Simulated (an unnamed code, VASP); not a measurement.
**GaN: VASP beside the unnamed code**

Wanted: the spread between two codes on one cell, functional and k mesh. The cell is taken from a series of runs on this material, whose earlier steps may have relaxed, scaled, displaced or heated it; both programs get it as it stands.

Program: the unnamed code. Level of theory: plane waves, with VASP 6.6.1 beside it; PBE. Results are calculated unless marked as measured.

**1. Starting point**

Symmetry: I-4m2, No. 119, tetragonal system. Conventional cell: a = 3.228 Å, b = 3.228 Å, c = 4.503 Å, α = 90.00°, β = 90.00°, γ = 90.00°. Nearest to N lie 4 Ga at 1.97 Å. Nearest to Ga lie 4 N at 1.97 Å. Farther neighbours and most contacts between anions are not listed.

As a file:

```
N Ga
1.0
     0.00000    2.28231    2.25167
     2.28231    0.00000    2.25167
     2.28231    2.28231    0.00000
N Ga
1 1
Direct
  0.25000 0.25000 0.25000
  0.00000 0.00000 0.00000
```

**2. The unnamed code: zone-centre phonons, PBE**

The unnamed code runs on its PAW soft_1 files.

Second derivatives magnify differences that forces hide, and they need a tight electronic threshold.

input.yaml

```yaml
crystal:
  lattice:
    - [0.0, 2.282307912, 2.2516699762]
    - [2.282307912, 0.0, 2.2516699762]
    - [2.282307912, 2.282307912, 0.0]
  atoms:
    - { symbol: "N", position: [0.25, 0.25, 0.25] }
    - { symbol: Ga, position: [0.0, 0.0, 0.0] }
kpoints:
  mp_grid: { grid: [16, 16, 16] }
hamiltonian:
  xc: pbe
  pseudopotentials: { kind: paw, paw: { folder: soft_1 } }
scf:
  occupations: { method: fixed }
output:
  eigenvalues: true
phonons:
  method: dfpt
  dielectric: true
  rigid_motions: translations
```

On the command line:

```console
dft run input.yaml --threads 4 --pin off --max-ram 10240MiB --backend cpu --events-out ev --progress --plain --runs-dir out
```

Numbers of over 12 decimals in the logs are rounded to 6 here.

The log of the run:

```text
Engine: dft, x86_64-unknown-linux-gnu
Pseudopotentials: kind: paw
Pseudopotential: N, paw, valence charge 5, recommended cutoff 420 eV (normal), soft_1/N.paw
Pseudopotential: Ga, paw, valence charge 13, recommended cutoff 420 eV (normal), soft_1/Ga.paw
Functional definition: PBE
  parameter kappa = 0.804
  parameter beta = 0.066725
  exchange = pbe_x(kappa = kappa, mu = beta*pi^2/3)
  correlation = pbe_c(beta = beta)
Crystal: 2 atoms, lattice volume = 23.458 Å³
Basis set: ecut = 420 eV, 459 PW (Γ), exchange–correlation on 48×48×48 points (8 copies of the dense FFT grid, shifted against one another)
Bands: 13, of which v1, the nominal top of the filled ones, is band 9 counted from 1 (8 counted from 0)
Symmetry: 8 space group operations
k-points: 2052 of 4096 (irreducible under 1 space group operation, time reversal used)
Non-local potential: N, projectors of the file, l = 0: 2, l = 1: 2, l = 2: 1
Non-local potential: Ga, projectors of the file, l = 0: 2, l = 1: 2, l = 2: 3, l = 3: 1
PAW form: soft (Blöchl's): semilocal exchange-correlation on the pseudo side does not see the compensation charge
PAW one-centre angular grid: N, 110 points (default); XC on 64 Gauss nodes
PAW one-centre angular grid: Ga, 590 points (default); XC on 64 Gauss nodes
Initial density: superposition of atomic densities (chi_scale 0.1, normalization cell, long waves kept (reshape's long-wave potential 0.00 eV rms))
Initial wavefunctions: pseudopotential atomic-orbital guess
Functional: x = pbe(κ = 0.804, μ = 0.219515), c = pbe(β = 0.066725)
SCF iter   1: F=—  HF=-4168.557679 eV  |F-HF|=—  |Δ(HF+E_count)|=         —  Δρ=1.09e-1  dr2=2.42e0  ethr=3.10e-3  ⟨swp⟩=4.0  Hψ=117855  notcnv=0  defer=3531
preconditioner: auto → none  [insulator: Δε(μ)=2.346 eV  Ē_g=18.921 eV  n_scr=8 (ndim 8)  ℏωp=32.5 eV  f_vac=0.000  ε∞_Penn≈4.0]
SCF iter   2: F=—  HF=-4168.043697 eV  |F-HF|=—  |Δ(HF+E_count)|=   5.14e-1  Δρ=6.08e-2  dr2=5.43e-1  ethr=3.10e-3  ⟨swp⟩=2.1  Hψ=67344  notcnv=0  defer=549
SCF iter   3: F=—  HF=-4167.918068 eV  |F-HF|=—  |Δ(HF+E_count)|=   1.26e-1  Δρ=2.01e-2  dr2=4.75e-2  ethr=3.02e-3  ⟨swp⟩=2.0  Hψ=37371  notcnv=0  defer=4102
SCF iter   4: F=—  HF=-4167.914779 eV  |F-HF|=—  |Δ(HF+E_count)|=   3.29e-3  Δρ=8.08e-3  dr2=6.84e-3  ethr=2.64e-4  ⟨swp⟩=2.0  Hψ=53421  notcnv=0  defer=4102
SCF iter   5: F=—  HF=-4167.911829 eV  |F-HF|=—  |Δ(HF+E_count)|=   2.95e-3  Δρ=8.70e-4  dr2=7.97e-5  ethr=3.80e-5  ⟨swp⟩=2.0  Hψ=48452  notcnv=0  defer=4104
SCF iter   6: F=—  HF=-4167.911860 eV  |F-HF|=—  |Δ(HF+E_count)|=   3.03e-5  Δρ=2.47e-4  dr2=7.56e-6  ethr=4.43e-7  ⟨swp⟩=2.0  Hψ=48993  notcnv=0  defer=4104
SCF iter   7: F=—  HF=-4167.911858 eV  |F-HF|=—  |Δ(HF+E_count)|=   1.48e-6  Δρ=2.77e-5  dr2=8.86e-8  ethr=4.20e-8  ⟨swp⟩=2.0  Hψ=42811  notcnv=0
SCF iter   8: F=—  HF=-4167.911858 eV  |F-HF|=—  |Δ(HF+E_count)|=   1.87e-7  Δρ=9.17e-7  dr2=1.53e-10  ethr=4.92e-10  ⟨swp⟩=2.0  Hψ=45138  notcnv=0
SCF iter   9: F=-4167.911858 eV  HF=-4167.911858 eV  |F-HF|=1.82e-12  |Δ(HF+E_count)|=  2.36e-11  Δρ=5.97e-8  dr2=7.16e-13  ethr=1.00e-12  ⟨swp⟩=5.9  Hψ=134079  notcnv=0
SCF 1 converged in 9 iterations: F = -4167.911858 eV  dr2 = 7.16e-13
  greatest PAW one-centre occupation: 0.995 electrons in one spin orbital (limit 2), on the Ga atom at site 1 (counted from 0), in its partial waves of l = 2
NSCF: frozen V_eff on 3 k-points
DFPT response loops at Γ: preconditioner auto → none (the input reference at scf.mixing.eps_inf says where Resta's filter doesn't serve); β = 0.50; Broyden in place of MSR1
── the response to a field inside a basis, on 16×16×16 k-points: an SCF that follows is theirs, and a resumed run solves both again ──
Bands: 10, of which v1, the nominal top of the filled ones, is band 9 counted from 1 (8 counted from 0)
k-points: 1088 of 4096 (irreducible under 2 space group operations, time reversal used)
Initial density: handed on by an earlier stage of this run
Initial wavefunctions: pseudopotential atomic-orbital guess (no wavefunctions were taken with the density)
Eigensolver: Dense (1088 Hₖ)
SCF iter   1: F=—  HF=-4167.913345 eV  |F-HF|=—  |Δ(HF+E_count)|=         —  Δρ=4.19e-4  dr2=1.14e-5  ethr=1.00e-1
preconditioner: auto → none  [insulator: Δε(μ)=1.683 eV  Ē_g=15.093 eV  n_scr=8 (ndim 8)  ℏωp=32.5 eV  f_vac=0.002  ε∞_Penn≈5.6]
SCF iter   2: F=—  HF=-4167.913347 eV  |F-HF|=—  |Δ(HF+E_count)|=   2.07e-6  Δρ=2.80e-4  dr2=6.69e-6  ethr=6.36e-8
SCF iter   3: F=—  HF=-4167.913350 eV  |F-HF|=—  |Δ(HF+E_count)|=   3.16e-6  Δρ=9.57e-5  dr2=2.17e-6  ethr=3.72e-8
SCF iter   4: F=-4167.913348 eV  HF=-4167.913349 eV  |F-HF|=4.01e-8  |Δ(HF+E_count)|=   1.38e-6  Δρ=1.96e-5  dr2=6.61e-8  ethr=1.20e-8
SCF 1 converged in 4 iterations: F = -4167.913348 eV  dr2 = 6.61e-8
DFPT response loops at Γ: mixed as the last ones told, above
SCF converged after 9 iterations
Free energy (F): -4167.911858 eV
Harris-Foulkes:  -4167.911858 eV  (|F-HF|=1.82e-12)
Internal energy: -4167.911858 eV  (E = F + TS)
E sigma→0 (E₀):  -4167.911858 eV
Fermi energy:    9.309762 eV
--- Per-component energies (eV) ---
  E_band       = -11.728762
  E_kinetic    = 239.827028
  E_local      = -1433.615966  (includes V_loc(G=0)·N_el)
  E_nonlocal   = -54.822138
  E_hartree    = 901.603289
  E_xc         = -122.004238
  E_vxc        = -130.516419  (∫ρ·V_xc dr)
  E_paw        = -2124.395418  (= ΣΔE_a)
  E_vpaw       = -435.808629  (= ΣTr[D̂ρ^β])
  E_aug_tail   = 0.000773  (compensation charges beyond the density's cutoff)
  E_ewald      = -1574.505188
  E_smearing   = -0.000000  (= −TS)
  E_closure    = 0.000000  (closes the sum)
  Σ components = -4167.911858   (vs F -4167.911858, Δ=0.00e0)
--- Band table (eV; the first three rows and the last of 2052) ---
  k-point 0: bands = [... 5 lower, -3.9020, 9.2497, 9.2497, 9.3098, 10.8304, 19.4097, 19.4470, 19.4470]
  k-point 1: bands = [... 5 lower, -3.9026, 8.7350, 9.2068, 9.2504, 11.2737, 19.2109, 19.4955, 19.5103]
  k-point 2: bands = [... 5 lower, -3.9031, 7.7365, 9.0883, 9.1377, 12.0008, 18.7212, 19.6626, 19.6693]
  k-point 2051: bands = [... 5 lower, -2.6369, 2.3971, 8.2836, 8.3810, 13.7362, 17.8713, 19.4124, 19.6126]
--- Phonons (Γ-DFPT): 4 representative perturbations + reference, on 2052 of 4096 k-points (Σ response iterations 12) ---
  k mesh reduced under 1 symmetry operation, with k and −k counted as one. Each operation leaves every solved perturbation unchanged. A smaller set is not considered because the run solves the response to a homogeneous field
  ASR residual: 2.745e-5 → 0.000e0 eV/Å²; symmetrization residual: 3.489e-6 eV/Å²
  ASR residual per site (eV/Å²): 1.69e-5 2.74e-5
  Γ frequencies (cm⁻¹): 0.00 0.00 0.00 515.88 519.44 519.44
  ε∞ (high-frequency dielectric tensor):
        6.130787    -0.000000    -0.000000
       -0.000000     6.130787    -0.000000
       -0.000000    -0.000000     6.112644
  ε⁰ (static dielectric tensor: ions relaxed, cell fixed):
       10.964273    -0.000000    -0.000000
       -0.000000    10.964273    -0.000000
       -0.000000    -0.000000    10.916987
  ε⁰ − ε∞ (ionic part):
        4.833486    -0.000000     0.000000
       -0.000000     4.833486    -0.000000
        0.000000    -0.000000     4.804343
  softest optical mode at Γ: 515.88 cm⁻¹; the repairs (sum rule, projections) moved no ω² at Γ by more than (0.86 cm⁻¹)²
  Born effective charges Z* (e; rows j = field, columns β = displacement):
    site 0:
        -2.69290    0.00000   -0.00000
         0.00000   -2.69290    0.00000
        -0.00000    0.00000   -2.66633
    site 1:
         2.69290   -0.00000    0.00000
        -0.00000    2.69290   -0.00000
         0.00000   -0.00000    2.66633
  Z* charge neutrality: 9.695e-5 e pre-enforcement
  solved inside a basis spanned on kpoints, on 16×16×16 k-points, its susceptibility summed on 20×20×20: ε∞ is read to err by 1.6e-2, Z* by 1.4e-2 e (field_mesh: kpoints solves on kpoints); Z* is corrected for what the basis lacks
  optical modes at Γ without the LO–TO term, one row a degenerate level:
      ω (cm⁻¹)  modes    IR ((D/Å)²/amu)
        515.88      1            14.0621
        519.44      2            28.6875
  optical modes at Γ + LO–TO along q̂ = [1.0000, 0.0000, 0.0000]:
      ω (cm⁻¹)  modes    IR ((D/Å)²/amu)
        515.88      1            14.0621
        519.44      1            14.3437
        694.66      1            14.3437
  optical modes at Γ + LO–TO along q̂ = [0.0000, 1.0000, 0.0000]:
      ω (cm⁻¹)  modes    IR ((D/Å)²/amu)
        515.88      1            14.0621
        519.44      1            14.3437
        694.66      1            14.3437
  optical modes at Γ + LO–TO along q̂ = [0.0000, 0.0000, 1.0000]:
      ω (cm⁻¹)  modes    IR ((D/Å)²/amu)
        519.44      2            28.6875
        689.42      1            14.0621
```

The job ended after 1.7 min (4 threads of Intel Xeon Platinum 8375C at 2.90GHz (Ice Lake), shared host; peak memory 2.8 GiB).

(Part 1 of 2 ends here.)

[Lines on the potential files, build, host, timing and source positions are cut from VASP's logs without a mark.]

[Logs are printed without paths, hosts, clocks, repeated set-up lines and the standing remarks that a program may print on its own settings, such as how far it seeks lower states.]

[Hosts, paths, dates, database ids (printed as entryN), source tags and the programs' standing remarks are cut or masked in the printed files.]

[VASP runs that did not converge can be left out without a line of their own.]
